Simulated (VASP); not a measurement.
# SbAs (R-3m) in VASP: notebook

The runs below take SbAs through single point, with PBEsol.

All numbers are computed with VASP 6.6.1; they aren't measurements. Logs are shortened: lines on timing, memory, paths and dates and some standing lists are left out, and cuts for length are marked.

## 1. The cell of the first run

Symmetry: R-3m, No. 166, trigonal system. The conventional cell has a = 4.250 Å, b = 4.250 Å, c = 9.724 Å, α = 90.00°, β = 90.00°, γ = 120.00°. Within 3.9 Å of Sb (site symmetry -3m) lie 6 As at 2.94 Å. Within 3.9 Å of As (site symmetry -3m) lie 6 Sb at 2.94 Å.

## 2. Single point, PBEsol

Input file INCAR:

```
ALGO     = Normal         # electronic algorithm
EDIFF    = 1E-6           # SCF threshold, eV
ENCUT    = 520            # plane-wave cutoff, eV
GGA      = PS             # functional
ISIF     = 2              # what is computed and relaxed
ISMEAR   = 0              # smearing method
LASPH    = T              # aspherical terms in the spheres
LCHARG   = T              # write CHGCAR
LELF     = T              # ELF
LREAL    = F              # projectors in reciprocal space
LVHAR    = T            
LWAVE    = F              # write WAVECAR
NBANDS   = 12             # bands
NELM     = 60             # most SCF steps
PREC     = Accurate       # precision mode
SIGMA    = 0.15           # smearing width, eV
```

Input file KPOINTS:

```
k-points
0
Gamma
  18 18 18
```

Input file POSCAR:

```
SbAs
1.0
    2.1247929377      1.2267497746      3.2414055275
   -2.1247929377      1.2267497746      3.2414055275
    0.0000000000     -2.4534995492      3.2414055274
Sb As
1 1
Direct
    0.5000000000      0.5000000000      0.5000000000
    0.0000000000      0.0000000000      0.0000000000
```

Potentials or basis: VASP PAW PBE potentials, release 64 (Sb, As).

The run is started by

```console
> cat potpaw_PBE.64/Sb/POTCAR potpaw_PBE.64/As/POTCAR > POTCAR
> mpirun -np 1 vasp_std > vasp.out
```

OUTCAR:

```text
EDIFF = 1E-6
   ENCUT = 520
   GGA = PS
   ISIF = 2
   ISMEAR = 0
   LASPH = T
   LREAL = F
   NELM = 60
   PREC = Accurate

 ion  position               nearest neighbor table
   1  0.500  0.500  0.500-   2 2.94   2 2.94   2 2.94   2 2.94   2 2.94   2 2.94
   2  0.000  0.000  0.000-   1 2.94   1 2.94   1 2.94   1 2.94   1 2.94   1 2.94

  LATTYP: Found a trigonal (rhomboedric) cell.
 ALAT       =     4.0652638083
 COS(alpha) =     0.4536313692

  Lattice vectors:

 A1 = (   2.1247929377,   1.2267497746,   3.2414055275)
 A2 = (  -2.1247929377,   1.2267497746,   3.2414055275)
 A3 = (   0.0000000000,  -2.4534995492,   3.2414055274)

Analysis of symmetry for initial positions (statically):
=====================================================================
 Subroutine PRICEL returns:
 Original cell was already a primitive cell.

 Routine SETGRP: Setting up the symmetry group for a
 trigonal (rhombohedral) supercell.

 Subroutine GETGRP returns: Found 12 space group operations
 (whereof 12 operations were pure point group operations)
 out of a pool of 12 trial point group operations.

The static configuration has the point symmetry D_3d.

Analysis of symmetry for dynamics (positions and initial velocities):
=====================================================================
 Subroutine PRICEL returns:
 Original cell was already a primitive cell.

 Routine SETGRP: Setting up the symmetry group for a
 trigonal (rhombohedral) supercell.

 Subroutine GETGRP returns: Found 12 space group operations
 (whereof 12 operations were pure point group operations)
 out of a pool of 12 trial point group operations.

The dynamic configuration has the point symmetry D_3d.

 Subroutine INISYM returns: Found 12 space group operations
 (whereof 12 operations are pure point group operations),
 and found     1 'primitive' translations

----------------------------------------------------------------------------------------

                                     Primitive cell

  volume of cell :      50.6941

  direct lattice vectors                    reciprocal lattice vectors
     2.124792938  1.226749775  3.241405527     0.235317047  0.135860361  0.102836048
    -2.124792938  1.226749775  3.241405527    -0.235317047  0.135860361  0.102836048
     0.000000000 -2.453499549  3.241405527     0.000000000 -0.271720721  0.102836048

  length of vectors
     4.065263808  4.065263808  4.065263808     0.290529522  0.290529522  0.290529522

  position of ions in fractional coordinates (direct lattice)
     0.500000000  0.500000000  0.500000000
     0.000000000  0.000000000  0.000000000

  ion indices of the primitive-cell ions
   primitive index   ion index
                 1           1
                 2           2

----------------------------------------------------------------------------------------

 KPOINTS: k-points

Automatic generation of k-mesh.
 Grid dimensions read from file:
 generate k-points for:   18   18   18

 Generating k-lattice:

  Cartesian coordinates                     Fractional coordinates (reciprocal lattice)
     0.013073169  0.007547798  0.005713114     0.055555556  0.000000000  0.000000000
    -0.013073169  0.007547798  0.005713114     0.000000000  0.055555556  0.000000000
     0.000000000 -0.015095596  0.005713114     0.000000000  0.000000000  0.055555556

  Length of vectors
     0.016140529  0.016140529  0.016140529

  Shift w.r.t. Gamma in fractional coordinates (k-lattice)
     0.000000000  0.000000000  0.000000000

 Subroutine IBZKPT returns following result:
 ===========================================

 Found    580 irreducible k-points:

 Following reciprocal coordinates:
            Coordinates               Weight
  0.000000  0.000000  0.000000      1.000000
  0.055556  0.000000  0.000000      6.000000
  0.111111  0.000000  0.000000      6.000000
  0.166667  0.000000  0.000000      6.000000
  0.222222  0.000000  0.000000      6.000000
  0.277778 -0.000000  0.000000      6.000000
[... 16 lines left out ...]
 -0.277778  0.055556  0.000000     12.000000
 -0.222222  0.055556 -0.000000     12.000000
 [... further k-points ...]
   k-points           NKPTS =    580   k-points in BZ     NKDIM =    580   number of bands    NBANDS=     12
   number of dos      NEDOS =    301   number of ions     NIONS =      2
   total plane-waves  NPLWV =  27000
   dimension x,y,z NGX =    30 NGY =   30 NGZ =   30
   dimension x,y,z NGXF=    60 NGYF=   60 NGZF=   60
   ions per type =               1   1
   NGX,Y,Z   is equivalent  to a cutoff of  12.27, 12.27, 12.27 a.u.
   NGXF,Y,Z  is equivalent  to a cutoff of  24.54, 24.54, 24.54 a.u.
 SYSTEM =  unknown system
   PREC   = accura    normal or accurate (medium, high low for compatibility)
   ISTART =      0    job   : 0-new  1-cont  2-samecut
   ICHARG =      2    charge: 1-file 2-atom 10-const
   ISPIN  =      1    spin polarized calculation?
   LNONCOLLINEAR =      F non collinear calculations
   LSORBIT =      F    spin-orbit coupling
   LASPH  =      T    aspherical Exc in radial PAW
   ENCUT  =  520.0 eV  38.22 Ry    6.18 a.u.   7.56  7.56  7.56*2*pi/ulx,y,z
   NELM   =     60;   NELMIN=  2; NELMDL= -5     # of ELM steps
   EDIFF  = 0.1E-05   stopping-criterion for ELM
   LREAL  =      F    real-space projection
   EDIFFG = 0.1E-04   stopping-criterion for IOM
   NSW    =      0    number of steps for IOM
   IBRION =     -1    ionic relax: 0-MD 1-quasi-New 2-CG
   NFREE  =      0    steps in history (QN), initial steepest desc. (CG)
   ISIF   =      2    stress and relaxation
   ISYM   =      2    0-nonsym 1-usesym 2-fastsym
   POTIM  = 0.5000    time-step for ionic-motion
   TEBEG  =    0.0;   TEEND  =   0.0 temperature during run
   PSTRESS=    0.0 pullay stress
   NELECT =      10.0000    total number of electrons
   NUPDOWN=      -1.0000    fix difference up-down
   EMIN   =  10.00;   EMAX   =-10.00  energy-range for DOS
   EFERMI =   0.00;   METHOD = LEGACY
   ISMEAR =     0;   SIGMA  =   0.15  broadening in eV -4-tet -1-fermi 0-gaus
   EFERMI_NEDOS =   21; number of points for ismear=-14 and -15
   IALGO  =     38    algorithm
   IMIX   =      4    mixing-type and parameters
     AMIX     =   0.40;   BMIX     =  1.00
     AMIX_MAG =   1.60;   BMIX_MAG =  1.00
  volume/ion in A,a.u.               =      25.35       171.05
  Fermi-wavevector in a.u.,A,eV,Ry     =   0.952992  1.800893 12.356717  0.908193
  Thomas-Fermi vector in A             =   2.081606
   LORBIT       =      0    0 simple, 1 ext, 2 COOP (PROOUT), +10 PAW based schemes
   GGA     = PS    functional components
   LHFCALC =     F    Hartree Fock is set to
   AEXX    =    0.0000 exact exchange contribution
   IVDW    =     0    specifies the selected vdW correction
   LEPSILON=     F    determine dielectric tensor
   LRPA    =     F    only Hartree local field effects (RPA)
 non-spin polarized calculation
 Gauss-broadening in eV      SIGMA  =   0.15
  energy-cutoff  :      520.00
  volume of cell :       50.69
 maximum number of plane-waves:      1386
   NGX = 15   NGY = 15   NGZ = 15

 number of electron      10.0000001 magnetization

 Free energy of the ion-electron system (eV)
  ---------------------------------------------------
  ext. energy  EPLUGINS =         0.00000000
  ---------------------------------------------------
  free energy    TOTEN  =        -9.56908689 eV

  energy without entropy =       -9.55806430  energy(sigma->0) =       -9.56357560

 E-fermi :   6.2344     XC(G=0): -10.0021

 val. band max:        6.2318408691   @ k =  -0.2778   0.4444   0.2222
 cond. band min:       6.2367025847   @ k =  -0.3333   0.5000   0.3333
 fundamental gap:      0.0048617157
 Fermi energy:         6.2343660893

 k-point     1 :       0.0000    0.0000    0.0000
  band No.  band energies     occupation
      1      -7.1280      2.00000
      2       1.1392      2.00000
      3       4.3164      2.00000
      4       4.3164      2.00000
      5       5.0763      2.00000
      6       9.7030      0.00000
      7      10.0223      0.00000
      8      10.0223      0.00000
      9      11.3036      0.00000
     10      11.3036      0.00000
     11      12.3634      0.00000
     12      13.9485      0.00000

 k-point     2 :       0.0556    0.0000    0.0000
  band No.  band energies     occupation
      1      -7.0931      2.00000
      2       0.9618      2.00000
      3       4.3269      2.00000
      4       4.4319      2.00000
      5       5.0733      2.00000
      6       9.5384      0.00000
      7       9.8318      0.00000
      8       9.8844      0.00000
      9      11.3448      0.00000
     10      11.3707      0.00000
     11      12.3894      0.00000
     12      14.1572      0.00000

 k-point     3 :       0.1111    0.0000    0.0000
  band No.  band energies     occupation
      1      -6.9888      2.00000
      2       0.5029      2.00000
      3       4.3598      2.00000
      4       4.7065      2.00000
      5       5.0697      2.00000
      6       9.1304      0.00000
      7       9.3673      0.00000
      8       9.5391      0.00000
      9      11.4381      0.00000
     10      11.5665      0.00000
     11      12.5347      0.00000
     12      14.7159      0.00000
[... 286 lines left out ...]
 k-point    23 :      -0.2778    0.0556    0.0000
  band No.  band energies     occupation
      1      -6.1329      2.00000
      2      -1.7630      2.00000
      3       4.0449      2.00000
      4       5.3932      2.00000
      5       6.1032      1.78370
      6       6.9586      0.00000
      7       7.3612      0.00000
      8       8.6674      0.00000
      9      12.3113      0.00000
     10      13.4346      0.00000
     11      14.1271      0.00000
     12      17.1758      0.00000

 k-point    24 :      -0.2222    0.0556   -0.0000
  band No.  band energies     occupation
      1      -6.4562      2.00000
      2      -1.0707      2.00000
      3       4.0131      2.00000
      4       5.2841      2.00000
      5       5.8253      1.99988
      6       7.4679      0.00000
      7       7.8545      0.00000
      8       9.1097      0.00000
      9      11.8718      0.00000
     10      12.7968      0.00000
     11      13.5347      0.00000
     12      16.2115      0.00000

 [... further k-points ...]

------------------------ aborting loop because EDIFF is reached ----------------------------------------

  FORCE on cell =-STRESS in cart. coord.  units (eV):
  Direction    XX          YY          ZZ          XY          YZ          ZX
  --------------------------------------------------------------------------------------
  -------------------------------------------------------------------------------------
  Total       -1.4775089     -1.4775089     -0.7294342      0.0000000     -0.0000000      0.0000000
  in kB      -46.6964064    -46.6964064    -23.0536377      0.0000000     -0.0000000      0.0000000
  external PRESSURE =     -38.8154835 kB  Pullay stress =       0.0000000 kB

 VOLUME and BASIS-vectors are now :
 -----------------------------------------------------------------------------
  energy-cutoff  :      520.00
  volume of cell :       50.69
      direct lattice vectors                 reciprocal lattice vectors
     2.124792938  1.226749775  3.241405527     0.235317047  0.135860361  0.102836048
    -2.124792938  1.226749775  3.241405527    -0.235317047  0.135860361  0.102836048
     0.000000000 -2.453499549  3.241405527     0.000000000 -0.271720721  0.102836048

 POSITION                                       TOTAL-FORCE (eV/Angst)
 -----------------------------------------------------------------------------------
      0.00000      0.00000      4.86211         0.000000      0.000000     -0.000000
      0.00000      0.00000      0.00000         0.000000      0.000000      0.000000
 -----------------------------------------------------------------------------------
    total drift:                                0.000000      0.000000     -0.000000

  FREE ENERGIE OF THE ION-ELECTRON SYSTEM (eV)
  ---------------------------------------------------
  free  energy   TOTEN  =        -9.5690868917 eV

  energy  without entropy=       -9.5580643045  energy(sigma->0) =       -9.56357560
```

It took 2 min on 1 thread of AMD EPYC 9R45 (Zen 5), shared host; peak memory 0.46 GiB.

What came out:

- Free energy: -9.5691 eV
- Pressure: -3.9 GPa
- Band gap on the k mesh: zero (bands 5 and 6 overlap by 0.81 eV)

Stress tensor (GPa, compression positive):
```
-4.67  0.00  0.00
 0.00 -4.67  0.00
 0.00  0.00 -2.31
```

Caveat: the cell stands under tension; the PAW data sets were made with another functional, which shifts forces and pressure a little; spin-orbit coupling is left out, which moves the levels of the heavy elements.

[end of part 1 of 3]
